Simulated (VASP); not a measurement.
# Dynamics of Sr2MgAl3 at finite temperature

How do the atoms of Sr2MgAl3 move at these temperatures? The start is a cell from a database of measured crystal structures.

Calculated with VASP 6.6.1; PBE; plane waves and PAW (Sr_sv, Al, Mg).

This is a report of a sequence of runs, with most program output left out.

**1. The structure**

Symmetry: P6_3/mmc, No. 194, hexagonal system. The conventional cell has a = 6.370 Å, b = 6.370 Å, c = 10.140 Å, α = 90.00°, β = 90.00°, γ = 120.00°. Nearest to Sr lie 9 Al at 3.64 to 3.72 Å and 3 Mg at 3.73 Å and 4 Sr at 3.86 to 3.87 Å. Al has 2 Mg at 3.13 Å and 4 Al at 3.18 to 3.19 Å and 6 Sr at 3.64 to 3.72 Å nearest. Nearest to Mg lie 6 Al at 3.13 Å and 6 Sr at 3.73 Å. Farther neighbours are not listed.

Coordinates:

```xyz
12
Lattice="6.3699 0.0000 0.0000 -3.1850 5.5165 0.0000 0.0000 0.0000 10.1400" Properties=species:S:1:pos:R:3 pbc="T T T"
Sr    3.1850    1.8388    9.5355
Sr    0.0000    3.6777    4.4655
Sr    3.1850    1.8388    5.6745
Sr    0.0000    3.6777    0.6045
Al    1.5950    4.5986    7.6050
Al    4.7800    0.9179    2.5350
Al    0.0000    1.8359    7.6050
Al    1.5899    0.9179    2.5350
Al   -1.5950    4.5986    7.6050
Al    3.1849    3.6806    2.5350
Mg    0.0000    0.0000    5.0700
Mg    0.0000    0.0000    0.0000
```

**2. Relax the host**

First cell and atoms are relaxed at a raised cutoff, so that later runs start from this functional's own cell.

File INCAR:

```
SYSTEM = Sr2MgAl3
PREC = Normal
ENCUT = 350
EDIFF = 1E-05
NELM = 120
ISMEAR = 1
SIGMA = 0.15
LREAL = Auto
ALGO = Fast
GGA = PE
NBANDS = 43
LORBIT = 11
LWAVE = .FALSE.
LCHARG = .FALSE.
KPAR = 2
NCORE = 2
LASPH = .TRUE.
IBRION = 2
NSW = 40
ISIF = 3
EDIFFG = -0.03
POTIM = 0.4
```

File POSCAR:

```
Sr2MgAl3
1.0
    6.3699000000      0.0000000000      0.0000000000
   -3.1849500000      5.5164952196      0.0000000000
    0.0000000000      0.0000000000     10.1400000000
Sr Al Mg
4 6 2
Direct
    0.6666666667      0.3333333333      0.9403800000
    0.3333333333      0.6666666667      0.4403800000
    0.6666666667      0.3333333333      0.5596200000
    0.3333333333      0.6666666667      0.0596200000
    0.6672000000      0.8336000000      0.7500000000
    0.8336000000      0.1664000000      0.2500000000
    0.1664000000      0.3328000000      0.7500000000
    0.3328000000      0.1664000000      0.2500000000
    0.1664000000      0.8336000000      0.7500000000
    0.8336000000      0.6672000000      0.2500000000
    0.0000000000      0.0000000000      0.5000000000
    0.0000000000      0.0000000000      0.0000000000
```

File KPOINTS:

```
Automatic mesh
0
Gamma
3 3 2
0 0 0
```

PAW data sets: Sr_sv, Al and Mg (PBE family, release 64).

Run with:

```sh
$ mpirun -np 4 vasp_std
```

Run time: 85 s. Hardware: 4 MPI ranks of Intel Xeon 6975P-C (Granite Rapids), shared host; peak memory 0.76 GiB.

The k-mesh is coarse for a metal. After so large a change of volume the plane waves of the start cell no longer fit, so the final stress carries a basis-set error. The run keeps the 24 symmetry operations of its start, so it cannot find a distortion of lower symmetry.

Relaxation path:

```
step  energy less that of the first step (eV)  largest force (eV/Å)  pressure (GPa)  volume (Å³)
   1                                   0.0000                0.2337           -4.90       356.31
   2                                  -0.8557                0.2420           -2.22       320.16
   3                                  -0.9983                0.2516           -0.18       302.91
   4                                  -0.9997                0.2599            0.08       300.89
   5                                  -1.0269                0.2326            0.09       300.58
   6                                  -1.0791                0.1273            0.14       299.64
   7                                  -1.0180                0.3170            0.57       297.73
   8                                  -1.0866                0.0607            0.19       299.21
   9                                  -1.0868                0.0591            0.20       299.15
  10                                  -1.0911                0.0274           -0.11       301.34
  11                                  -1.0911                0.0198           -0.14       301.61
  12                                  -1.0918                0.0045           -0.01       300.60
```

| conventional cell, symmetrised | before | after | change |
| --- | --- | --- | --- |
| a (Å) | 6.370 | 6.029 | -5.4 % |
| b (Å) | 6.370 | 6.029 | -5.4 % |
| c (Å) | 10.140 | 9.549 | -5.8 % |
| volume (Å³/atom) | 29.69 | 25.05 | -15.6 % |

The atoms that moved most (Å, as changes of fractional coordinates times the final cell):

```
atom      dx      dy      dz  length
 Sr4   0.000   0.000   0.081   0.081
 Sr2   0.000   0.000  -0.081   0.081
 Sr1   0.000   0.000  -0.081   0.081
 Sr3   0.000   0.000   0.081   0.081
 Al8   0.066   0.038   0.000   0.077
 Al5  -0.066  -0.038   0.000   0.077
 Al7   0.000   0.077   0.000   0.077
Al10   0.000  -0.077   0.000   0.077
```

Final coordinates:

```cif
data_structure
_symmetry_space_group_name_H-M 'P 1'
_symmetry_Int_Tables_number 1
_cell_length_a 6.0291
_cell_length_b 6.0291
_cell_length_c 9.5491
_cell_angle_alpha 90.000
_cell_angle_beta 90.000
_cell_angle_gamma 120.000
_cell_volume 300.60
loop_
_atom_site_label
_atom_site_type_symbol
_atom_site_fract_x
_atom_site_fract_y
_atom_site_fract_z
_atom_site_occupancy
Sr1 Sr 0.66667 0.33333 0.93188 1
Sr2 Sr 0.33333 0.66667 0.43188 1
Sr3 Sr 0.66667 0.33333 0.56812 1
Sr4 Sr 0.33333 0.66667 0.06812 1
Al5 Al 0.65255 0.82627 0.75000 1
Al6 Al 0.82627 0.17373 0.25000 1
Al7 Al 0.17373 0.34745 0.75000 1
Al8 Al 0.34745 0.17373 0.25000 1
Al9 Al 0.17373 0.82627 0.75000 1
Al10 Al 0.82627 0.65255 0.25000 1
Mg11 Mg 0.00000 0.00000 0.50000 1
Mg12 Mg 0.00000 0.00000 0.00000 1
```

Numbers from this step:

* electronic cycles: 116
* electrons: 62
* free energy (TOTEN): -33.77 eV
* energy at zero smearing: -33.77 eV
* Fermi energy: 4.082 eV
* labelled metallic, from the levels on this mesh: yes

The run ended after 12 ionic steps, 1.092 eV below its first step, once forces and stress met EDIFFG = -0.03.

An edge changed by 6 % against the database cell. In a metal the coarse mesh may share the blame.

**3. Relax the host again, on a new basis**

The volume changed by more than 5 %, so the plane waves of the start no longer fit; a second relaxation removes that error.

INCAR: that of step 2 with these lines changed.

```diff
@@ -18,3 +18,3 @@
 IBRION = 2
-NSW = 40
+NSW = 30
 ISIF = 3
```

File POSCAR:

```
Sr2MgAl3
1.0
    6.0290813978      0.0000000000      0.0000000000
   -3.0145406989      5.2213376521      0.0000000000
    0.0000000000      0.0000000000      9.5491033908
Sr Al Mg
4 6 2
Direct
    0.6666666667      0.3333333333      0.9318812413
    0.3333333333      0.6666666667      0.4318812413
    0.6666666667      0.3333333333      0.5681187587
    0.3333333333      0.6666666667      0.0681187587
    0.6525482737      0.8262741369      0.7500000000
    0.8262741369      0.1737258631      0.2500000000
    0.1737258631      0.3474517263      0.7500000000
    0.3474517263      0.1737258631      0.2500000000
    0.1737258631      0.8262741369      0.7500000000
    0.8262741369      0.6525482737      0.2500000000
    0.0000000000      0.0000000000      0.5000000000
    0.0000000000      0.0000000000      0.0000000000
```

KPOINTS is that of step 2.

Run with:

```sh
$ mpirun -np 4 vasp_std
```

Wall time 8.8 s (4 MPI ranks); peak memory 0.64 GiB.

Little changed from the start: no atom moved by 0.005 Å and no cell edge by 0.1 %.

Numbers from this step:

```
electronic cycles       : 15
free energy (TOTEN)     : -33.76 eV
energy at zero smearing : -33.76 eV
Fermi energy            : 4.083 eV
```

The start already met the threshold, so nothing moved.

**4. Molecular dynamics**

System of this step: Sr2MgAl3. It takes space group P6_3/mmc (No. 194, hexagonal). The conventional cell has a = 6.029 Å, b = 6.029 Å, c = 9.549 Å, α = 90.00°, β = 90.00°, γ = 120.00°. Sr has 9 Al at 3.46 to 3.48 Å and 4 Sr at 3.47 to 3.72 Å and 3 Mg at 3.54 Å nearest. Nearest to Al lie 4 Al at 2.89 to 3.14 Å and 2 Mg at 3.00 Å and 6 Sr at 3.46 to 3.48 Å. Mg has 6 Al at 3.00 Å and 6 Sr at 3.54 Å nearest. Farther neighbours are not listed.

Few k-points, a looser threshold and, at fixed cell, a modest cutoff make many steps affordable, at some cost in the accuracy of forces and more in that of pressure. The electronic smearing is set to the highest ionic temperature of the stage, and to no less than 300 K.

File INCAR:

```
SYSTEM = Sr2MgAl3
PREC = Normal
ENCUT = 320
EDIFF = 1E-04
NELM = 120
ISMEAR = -1
SIGMA = 0.0259
LREAL = Auto
ALGO = VeryFast
GGA = PE
NBANDS = 86
LWAVE = .FALSE.
LCHARG = .FALSE.
NCORE = 4
LASPH = .TRUE.
IBRION = 0
NSW = 210
POTIM = 2
TEBEG = 300
TEEND = 300
ISYM = 0
ISIF = 3
NELMIN = 4
MAXMIX = 40
NBLOCK = 1
RANDOM_SEED = 50093 0 0
NWRITE = 1
MDALGO = 3
LANGEVIN_GAMMA = 10 10 10
LANGEVIN_GAMMA_L = 10
PMASS = 100
PSTRESS = 0
```

File POSCAR:

```
Sr2MgAl3
1.0
    6.0290813978      0.0000000000      0.0000000000
   -3.0145406989      5.2213376521      0.0000000000
    0.0000000000      0.0000000000     19.0982067816
Sr Al Mg
8 12 4
Direct
    0.6666666667      0.3333333333      0.4659406206
    0.6666666667      0.3333333333      0.9659406206
    0.3333333333      0.6666666667      0.2159406206
    0.3333333333      0.6666666667      0.7159406206
    0.6666666667      0.3333333333      0.2840593793
    0.6666666667      0.3333333333      0.7840593794
    0.3333333333      0.6666666667      0.0340593794
    0.3333333333      0.6666666667      0.5340593794
    0.6525482737      0.8262741369      0.3750000000
    0.6525482737      0.8262741369      0.8750000000
    0.8262741369      0.1737258631      0.1250000000
    0.8262741369      0.1737258631      0.6250000000
    0.1737258631      0.3474517263      0.3750000000
    0.1737258631      0.3474517263      0.8750000000
    0.3474517263      0.1737258631      0.1250000000
    0.3474517263      0.1737258631      0.6250000000
    0.1737258631      0.8262741369      0.3750000000
    0.1737258631      0.8262741369      0.8750000000
    0.8262741369      0.6525482737      0.1250000000
    0.8262741369      0.6525482737      0.6250000000
    0.0000000000      0.0000000000      0.2500000000
    0.0000000000      0.0000000000      0.7500000000
    0.0000000000      0.0000000000      0.0000000000
    0.0000000000      0.0000000000      0.5000000000
```

File KPOINTS:

```
Automatic mesh
0
Gamma
2 2 1
0 0 0
```

Run with:

```sh
$ mpirun -np 4 vasp_std
```

It took 23 min on 4 MPI ranks; peak memory 0.76 GiB; 81 min of CPU time.

Under PSTRESS the energies of the steps are enthalpies, with the pressure-volume term.

The trajectory, sampled:

| time (fs) | T (K) | potential (meV/atom) |
| --- | --- | --- |
| 2.0 | 289 | 0.0 |
| 30.0 | 221 | 16.7 |
| 58.0 | 146 | 26.1 |
| 86.0 | 228 | 26.6 |
| 114.0 | 208 | 27.8 |
| 142.0 | 288 | 23.1 |
| 170.0 | 261 | 22.7 |
| 198.0 | 285 | 21.4 |
| 224.0 | 298 | 11.7 |
| 252.0 | 236 | 13.3 |
| 280.0 | 248 | 12.2 |
| 308.0 | 276 | 12.6 |
| 336.0 | 338 | 3.0 |
| 364.0 | 269 | 7.3 |
| 392.0 | 244 | 15.5 |
| 420.0 | 408 | 0.6 |

Positions (Å) and forces (eV/Å) at 420.0 fs:

```xyz
24
Lattice="5.908 0.072 -0.043 -2.929 5.073 0.018 0.000 0.000 20.282" Properties=species:S:1:pos:R:3:forces:R:3 pbc="T T T"
Sr    3.032    1.792    9.342   -0.005    0.397    0.251
Sr    2.989    1.869   19.555   -0.181   -0.325    0.210
Sr    0.129    3.540    4.120   -0.622   -0.503    0.869
Sr    0.054    3.435   14.536    0.220   -0.054    0.156
Sr    2.885    1.878    5.572    0.354   -0.272    0.491
Sr    2.987    1.795   15.868    0.035   -0.039    0.127
Sr    0.050    3.409    0.627   -0.135    0.095    0.086
Sr    0.079    3.547   10.982    0.263   -0.110   -0.463
Al    1.432    4.402    7.569    0.245   -0.117   -0.090
Al    1.464    4.359   17.895    0.150   -0.026   -0.260
Al    4.402    0.891    2.587   -0.014    0.360   -0.321
Al    4.501    0.912   12.672    0.281    0.137   -0.065
Al    0.104    1.803    7.497   -0.337    0.153    0.092
Al   -0.030    1.761   17.817    0.202   -0.081   -0.172
Al    1.351    0.790    2.573    0.422    0.345   -0.170
Al    1.667    0.931   12.692   -0.347    0.158   -0.080
Al   -1.484    4.306    7.733    0.142    0.038   -0.231
Al   -1.445    4.311   17.652   -0.053    0.049    0.150
Al    2.951    3.386    2.553    0.197    0.079   -0.285
Al    3.183    3.456   12.720   -0.519    0.151   -0.098
Mg   -0.008    0.049    5.121    0.027    0.139   -0.109
Mg    0.049    0.001   15.179   -0.025    0.195    0.191
Mg   -0.001    0.029    0.153   -0.040    0.050   -0.394
Mg    0.140    0.339   10.137   -0.253   -0.773    0.125
```

This step gave:

- electronic cycles: 884
- electrons: 124
- mean temperature over the second half: 281.1 K
- mean potential energy over the second half: -2.857 eV/atom
- mean volume: 25.36 Å³/atom
- mean pressure: 0.9645 GPa

The pair distribution g(r) has structure finer than the step of the table below, so its rows give means over 0.25 Å, whole bins alone (the curve runs from 0.0429 to 5.96 Å). Peaks (Å: height): Al-Al 2.957: 5.67, 5.186: 2.64; Al-Sr 3.471: 8.89, 5.443: 4.69; Al-Mg 3.043: 7.48, 5.186: 5.74; Sr-Sr 3.643: 6.80; Sr-Mg 3.471: 11.2, 5.443: 3.66.

Second half of the stage. Pair distribution g(r) against r; means over each step:

```csv
r (Å),Al-Al,Al-Sr,Al-Mg,Sr-Sr,Sr-Mg,Mg-Mg
2.25,0,0,0,0,0,0
2.50,0.0151,0,0.0298,0,0,0
2.75,1.81,0,1.56,0,0,0
3.00,4.73,0.0169,6.68,0,0,0
3.25,0.775,1.79,2.24,0.00660,1.94,0
3.50,0.00705,7.42,0.0984,2.72,8.75,0
3.75,0,2.37,0,4.08,1.25,0
4.00,0,0.137,0,0.377,0.00345,0
4.25,0,6.4e-4,0,0,0,0
4.50,0,0,0,0,0,0.00723
4.75,0.0828,0,0.110,0,0,0.977
5.00,1.54,0.0304,2.54,0,0.0122,2.16
5.25,2.38,1.46,4.07,0,0.620,0.727
5.50,0.747,3.86,0.520,0.00433,3.05,0.0191
5.75,0.837,1.07,0,1.15,1.08,1.40
```

From every step, with the plain mean of all displacements taken off; figures from the saved frames alone differ a little. Table of mean square displacement by time:

```
time (fs)  Sr (Å²)  Al (Å²)  Mg (Å²)
       20   0.0029   0.0101  0.00895
       40   0.0113   0.0259    0.025
       60   0.0209   0.0339   0.0286
       80   0.0290    0.035   0.0290
      100   0.0353   0.0347   0.0205
      120   0.0378   0.0379   0.0099
      140   0.0386   0.0424   0.0157
      160   0.0387   0.0503   0.0313
      180   0.0393   0.0525   0.0511
      200   0.0393   0.0482   0.0587
      220   0.0402    0.044   0.0355
      240   0.0425   0.0447   0.0207
      260   0.0386    0.048   0.0178
      280    0.033   0.0431   0.0165
      300   0.0265   0.0394   0.0156
      320   0.0242   0.0326   0.0238
      340   0.0234   0.0284    0.015
      360   0.0214   0.0371   0.0185
      380   0.0195   0.0386    0.038
      400   0.0196   0.0304   0.0368
```

**5. Results**

- stage 1 (npt, 300 to 300 K): mean temperature over the second half 281 K, mean pressure 0.965 GPa, mean volume 25.4 Å³/atom

Over the second half of the last stage the temperature averages 281 K, against a target of 300 K at its end. The stage lasts 418 fs, and over its second half the mean square displacements average 0.029 Å² for Sr, 0.038 Å² for Al and 0.024 Å² for Mg. In the last stage all atoms vibrate about fixed places. The run is short and the cell small, so averages carry sampling noise and a crystal can overheat past its melting point. Pair distances beyond half the cell's width count periodic images.

[Lines on the potential files, build, host, timing and source positions are cut from VASP's logs without a mark.]

[Logs are printed without paths, hosts, clocks, repeated set-up lines and the standing remarks that a program may print on its own settings, such as how far it seeks lower states.]

[Hosts, paths, dates, database ids (printed as entryN), source tags and the programs' standing remarks are cut or masked in the printed files.]

[Runs that stopped without an error message from VASP are left out.]
